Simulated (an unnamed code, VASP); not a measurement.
# Cross-check of NaCoO2 between VASP and the unnamed code, part 2 of 2

Aim: how closely do two programs agree when they are given the same cell, functional and k mesh? The two relaxations start from unlike cells of this crystal (the structure described is the unnamed code's start), so only their ends are compared.

VASP 6.6.1 and the unnamed code.

So far: Starting point; VASP: relaxation of cell and atoms, LDA.

## Step 3: unnamed code: relaxation of cell and atoms, LDA

Level of this step: the unnamed code beside VASP: Kohn-Sham DFT, plane waves, LDA (unnamed code).

The unnamed code runs on its PAW soft_1 files.

Its own start cell and the same functional (in two slightly different forms), mesh and smearing now go to the unnamed code.

The input, input.yaml:

```yaml
crystal:
  lattice:
    - [1.4216160253, 0.8207703949, 5.0042229947]
    - [-1.4216160253, 0.8207703949, 5.0042229947]
    - [0.0, -1.6415407898, 5.0042229947]
  atoms:
    - { symbol: Na, position: [0.0, 0.0, 0.0] }
    - { symbol: Co, position: [0.5, 0.5, 0.5] }
    - { symbol: O, position: [0.2291574472, 0.2291574472, 0.2291574472] }
    - { symbol: O, position: [0.7708425528, 0.7708425528, 0.7708425528] }
kpoints:
  mp_grid: { grid: [6, 6, 6] }
hamiltonian:
  xc: lda
  pseudopotentials: { kind: paw, paw: { folder: soft_1 }, xc_functional: pbe }
scf:
  occupations: { method: gaussian, width: 0.02 }
output:
  forces: true
  stress: true
  eigenvalues: true
basis:
  ecutwfc: 260.0
relax:
  adjacent_minimum: "off"
  f_tol: 0.005
  max_steps: 80
  cell: { stress_tol: 0.05 }
```

Run with:

```console
$ dft run input.yaml --threads 4 --pin off --max-ram 8192MiB --backend cpu --events-out ev --progress --plain --runs-dir out
```

Numbers of over 12 decimals in the logs are rounded to 6 here.

What it wrote:

```text
Warning: basis.ecutwfc = 260 eV is below the records' recommended 420 eV, and the density's cutoff is lower with it unless basis.ecutrho_ratio is high enough to keep the records' density cutoff: compare with a run at a higher cutoff
basis.fft_grid_basis auto: the FFT boxes are laid along the combinations [[1, 0, -1], [0, 1, -1], [0, 0, 1]] of the cell's own vectors, 2.843, 2.843 and 5.267 Å long. The dense box has 15×15×30 points. Along the cell's own vectors, as sized, it would have 30×30×30, 4.00 times as many. Of the 12 symmetry operations that the crystal satisfies within crystal.symmetry.tolerance (time reversal apart; of a slab, those that [...]
Engine: dft, x86_64-unknown-linux-gnu
Pseudopotentials: kind: paw
Pseudopotential: Na, paw, valence charge 9, recommended cutoff 420 eV (normal), soft_1/Na.paw
Pseudopotential: Co, paw, valence charge 17, recommended cutoff 420 eV (normal), soft_1/Co.paw
Pseudopotential: O, paw, valence charge 6, recommended cutoff 420 eV (normal), soft_1/O.paw
Functional definition: SPW92
  exchange = slater_x
  correlation = pw_c
Crystal: 4 atoms, lattice volume = 35.034 Å³
Basis set: ecut = 260 eV, 337 PW (Γ), FFT grids on a1−a3, a2−a3, a3
Bands: 23, of which v1, the nominal top of the filled ones, is band 19 counted from 1 (18 counted from 0)
Symmetry: 12 space group operations
Space group: R-3m (ITA 166), of the structure as read, at distance tolerance 3.3e-5 Å
k-points: 32 of 216
Non-local potential: Na, projectors of the file, l = 0: 3, l = 1: 2, l = 2: 1
Non-local potential: Co, projectors of the file, l = 0: 3, l = 1: 2, l = 2: 3, l = 3: 1
Non-local potential: O, projectors of the file, l = 0: 2, l = 1: 2, l = 2: 1
PAW form: soft (Blöchl's): semilocal exchange-correlation on the pseudo side does not see the compensation charge
PAW frozen core: Na, regenerated for the run's functional, and the local potential with it (the file was generated under x = pbe(κ = 0.804, μ = 0.219515), c = pbe(β = 0.066725))
PAW frozen core: Co, regenerated for the run's functional, and the local potential with it (the file was generated under x = pbe(κ = 0.804, μ = 0.219515), c = pbe(β = 0.066725))
PAW frozen core: O, regenerated for the run's functional, and the local potential with it (the file was generated under x = pbe(κ = 0.804, μ = 0.219515), c = pbe(β = 0.066725))
PAW one-centre angular grid: Na, 110 points (default); XC on 64 Gauss nodes
PAW one-centre angular grid: Co, 590 points (default); XC on 64 Gauss nodes
PAW one-centre angular grid: O, 110 points (default); XC on 64 Gauss nodes
Initial density: superposition of atomic densities (chi_scale 0.1, normalization cell, long waves kept (reshape's long-wave potential 0.10 eV rms))
Initial wavefunctions: pseudopotential atomic-orbital guess
Functional: x = slater, c = lda
SCF iter   1: F=—  HF=-7640.131577 eV  |F-HF|=—  |Δ(HF+E_count)|=         —  Δρ=2.80e-1  dr2=2.05e1  ethr=3.10e-3  ⟨swp⟩=5.1  Hψ=2790  notcnv=0
preconditioner: auto → none  [insulator: Δε(μ)=1.109 eV  Ē_g=15.369 eV  σ=0.020 eV  W_gap=1.00  n_scr=16 (ndim 8)  ℏωp=33.2 eV  f_vac=0.000  D(μ)=0.00/eV (n_scr^D=0)  ε∞_Penn≈5.7]
SCF iter   2: F=—  HF=-7637.431448 eV  |F-HF|=—  |Δ(HF+E_count)|=    2.70e0  Δρ=1.09e-1  dr2=3.28e0  ethr=3.10e-3  ⟨swp⟩=2.0  Hψ=1572  notcnv=0
SCF iter   3: F=—  HF=-7636.887603 eV  |F-HF|=—  |Δ(HF+E_count)|=   5.44e-1  Δρ=1.81e-2  dr2=6.60e-2  ethr=3.10e-3  ⟨swp⟩=2.0  Hψ=1092  notcnv=0
SCF iter   4: F=—  HF=-7636.869007 eV  |F-HF|=—  |Δ(HF+E_count)|=   1.86e-2  Δρ=2.87e-3  dr2=8.01e-4  ethr=1.74e-4  ⟨swp⟩=2.5  Hψ=1385  notcnv=0
SCF iter   5: F=—  HF=-7636.868700 eV  |F-HF|=—  |Δ(HF+E_count)|=   3.06e-4  Δρ=5.47e-4  dr2=3.11e-5  ethr=2.11e-6  ⟨swp⟩=2.0  Hψ=1093  notcnv=0
SCF iter   6: F=—  HF=-7636.868690 eV  |F-HF|=—  |Δ(HF+E_count)|=   1.04e-5  Δρ=1.30e-4  dr2=2.06e-6  ethr=8.18e-8  ⟨swp⟩=2.0  Hψ=1170  notcnv=0
SCF iter   7: F=-7636.868689 eV  HF=-7636.868690 eV  |F-HF|=2.85e-8  |Δ(HF+E_count)|=   4.67e-7  Δρ=1.82e-5  dr2=5.10e-8  ethr=2.63e-10  ⟨swp⟩=3.0  Hψ=2807  notcnv=0
SCF 1 converged in 7 iterations: F = -7636.868689 eV  dr2 = 5.10e-8
  greatest PAW one-centre occupation: 1.007 electrons in one spin orbital (limit 2), on the Na atom at site 0 (counted from 0), in its partial waves of l = 1
relax step   1: F+E_penalty+E_count = -7636.86868950 eV  Δ(F+E_penalty+E_count) = +0.000e0 eV  max|allowed force component| = 5.068e-3 eV/Å  Δτ_max = 0.0000 Å  P = +0.474 GPa  Ω = 35.034 Å³  (7 SCF iters, dr2 threshold 1.00e-7 eV, accepted)
[...]
relax step  12: F+E_penalty+E_count = -7636.84042014 eV  Δ(F+E_penalty+E_count) = +4.789e-3 eV  max|allowed force component| = 7.012e-5 eV/Å  Δτ_max = 0.0001 Å  P = +0.009 GPa  Ω = 35.082 Å³  energy of the carried Pulay correction = -4.793e-3 eV  (4 SCF iters, dr2 threshold 7.02e-8 eV, accepted)
[...]
relax step  13: F+E_penalty+E_count = -7636.84042015 eV  Δ(F+E_penalty+E_count) = -1.149e-8 eV  max|allowed force component| = 9.309e-5 eV/Å  Δτ_max = 0.0000 Å  P = +0.070 GPa  Ω = 35.082 Å³  stress off target by 1.40e-1 GPa  SCF on the basis re-selected at this cell (its energy is not comparable with the rows above)  (6 SCF iters)
[...]
relax step  14: F+E_penalty+E_count = -7636.83609541 eV  Δ(F+E_penalty+E_count) = +4.325e-3 eV  max|allowed force component| = 5.209e-5 eV/Å  Δτ_max = 0.0001 Å  P = +0.003 GPa  Ω = 35.089 Å³  energy of the carried Pulay correction = -4.328e-3 eV  (4 SCF iters, dr2 threshold 4.89e-8 eV, accepted)
[...]
relax step  15: F+E_penalty+E_count = -7636.83949230 eV  Δ(F+E_penalty+E_count) = -3.397e-3 eV  max|allowed force component| = 2.727e-4 eV/Å  Δτ_max = 0.0000 Å  P = +0.016 GPa  Ω = 35.089 Å³  stress off target by 3.50e-2 GPa  SCF on the basis re-selected at this cell (its energy is not comparable with the rows above)  (6 SCF iters)
basis re-selected at this cell: Δ(F+E_penalty+E_count) = -3.397e-3 eV, ΔP = +0.012 GPa vs the last step (what re-selecting the basis moved, of the pressure what is left beyond the Pulay correction that the steps carried, after the strain that the cell walked since its last selection, with what the two solves' SCF thresholds leave and, on support functions, any second-order correction that the steps lacked; it is no m [...]
SCF converged after 6 iterations
Free energy (F): -7636.839492 eV
Harris-Foulkes:  -7636.839492 eV  (|F-HF|=3.64e-12)
Internal energy: -7636.839492 eV  (E = F + TS)
E sigma→0 (E₀):  -7636.839492 eV
Fermi energy:    12.038995 eV
--- Per-component energies (eV) ---
  E_band       = -483.968551
  E_kinetic    = 761.886810
  E_local      = -5274.042011  (includes V_loc(G=0)·N_el)
  E_nonlocal   = 831.903296
  E_hartree    = 2160.211872
  E_xc         = -274.129908
  E_vxc        = -353.792813  (∫ρ·V_xc dr)
  E_paw        = -2097.222531  (= ΣΔE_a)
  E_vpaw       = -770.350227  (= ΣTr[D̂ρ^β])
  E_aug_tail   = 0.002826  (compensation charges beyond the density's cutoff)
  E_ewald      = -3746.202831
  E_core_change = 0.752984  (= ΣΔE_core)
  E_smearing   = -0.000000  (= −TS)
  E_closure    = 0.000000  (closes the sum)
  Σ components = -7636.839492   (vs F -7636.839492, Δ=0.00e0)
--- Forces (eV/Å), atoms counted from 1 ---
  atom   1  Na     0.00000000     0.00000000    -0.00000000
  atom   2  Co    -0.00000000     0.00000000     0.00000000
  atom   3  O      0.00000000    -0.00000000    -0.00027273
  atom   4  O     -0.00000000     0.00000000     0.00027273
  max |Σ_I F_I| component: 5.42e-20 eV/Å
--- Stress (GPa, compression-positive) ---
        0.005909       0.000000       0.000000
        0.000000       0.005909      -0.000000
        0.000000      -0.000000       0.035047
  P = ⅓ Tr σ = 0.0156 GPa (0.156 kbar)
--- Band table (eV; the first three rows and the last of 32) ---
  k-point 0: bands = [... 15 lower, 9.0636, 10.1301, 10.1301, 11.4184, 13.5332, 13.5332, 15.5138, 19.6774]
  k-point 1: bands = [... 15 lower, 9.1329, 10.5054, 10.7575, 11.4461, 12.9507, 13.4010, 16.5933, 20.6105]
  k-point 2: bands = [... 15 lower, 8.5163, 10.5472, 10.8777, 11.2678, 12.6493, 13.4063, 18.6070, 20.9776]
  k-point 31: bands = [... 15 lower, 9.0666, 10.1510, 10.1510, 11.4268, 13.7058, 13.7058, 17.1758, 18.9395]
--- Relaxed structure (10 steps of the walk, 9 accepted, 5 SCFs on fresh bases) ---
  F+E_penalty+E_count = -7636.83949230 eV   max|allowed force component| = 2.727e-4 eV/Å   (the final SCF, on the basis selected at the relaxed cell)
  cell:  # Å, volume = 35.0887 Å³
    - [1.424535, 0.822456, 4.991495]
    - [-1.424535, 0.822456, 4.991495]
    - [0, -1.644911, 4.991495]
  atoms:
    - { symbol: Na, position: [0, 0, 0] }
    - { symbol: Co, position: [0.500000, 0.500000, 0.500000] }
    - { symbol: O, position: [0.229112, 0.229112, 0.229112] }
    - { symbol: O, position: [0.770888, 0.770888, 0.770888] }
```

Run time: 17 s. Hardware: 4 threads of Intel Xeon at 2.50GHz (Skylake/Cascade Lake), shared host; peak memory 0.34 GiB.

The column dr2 measures how far the density is from self-consistency, as an energy; F and HF (Harris–Foulkes) agree once it is small.

## Step 4: Differences

Known differences besides the potentials themselves: the data sets hold 38 valence electrons in the unnamed code (on its PAW soft_1 files) and 28 in VASP; the cutoff is 260 eV in the unnamed code and 600 eV in VASP; VASP's log shows a relativistic correction to its local exchange, the unnamed code's none; the unnamed code adds a Pulay correction to the stress that steers its cell, VASP none; the unnamed code's log warns that its cutoff lies below the recommended one. Total energies have different zeros and are not compared.

The two programs side by side:

| quantity | unnamed code | VASP | difference |
| --- | --- | --- | --- |
| volume (Å³) | 35.09 | 35.51 | -1.19 % |
| edge a after relaxation, in the typed setting (Å) | 5.255 | 5.287 | -0.60 % |

## Step 5: Summary of results

| Item | Value |
| --- | --- |
| difference in volume (relaxation of cell and atoms, LDA) | -1.2 % |

The difference in volume is -1.2 % (relaxation of cell and atoms, LDA), at about the 1.2 % picked in this series as the mark of a large difference, as far as the stopping tolerances let one tell. The data sets hold unlike numbers of valence electrons (38 in the unnamed code and 28 in VASP), so part of the differences may come from the potentials. Such differences can come from data sets, numerical settings and the points named under the comparisons, not from the functional's error against experiment.

[Lines on the potential files, build, host, timing and source positions are cut from VASP's logs without a mark.]

[Logs are printed without paths, hosts, clocks, repeated set-up lines and the standing remarks that a program may print on its own settings, such as how far it seeks lower states.]

[Hosts, paths, dates, database ids (printed as entryN), source tags and the programs' standing remarks are cut or masked in the printed files.]

[VASP runs that did not converge can be left out without a line of their own.]
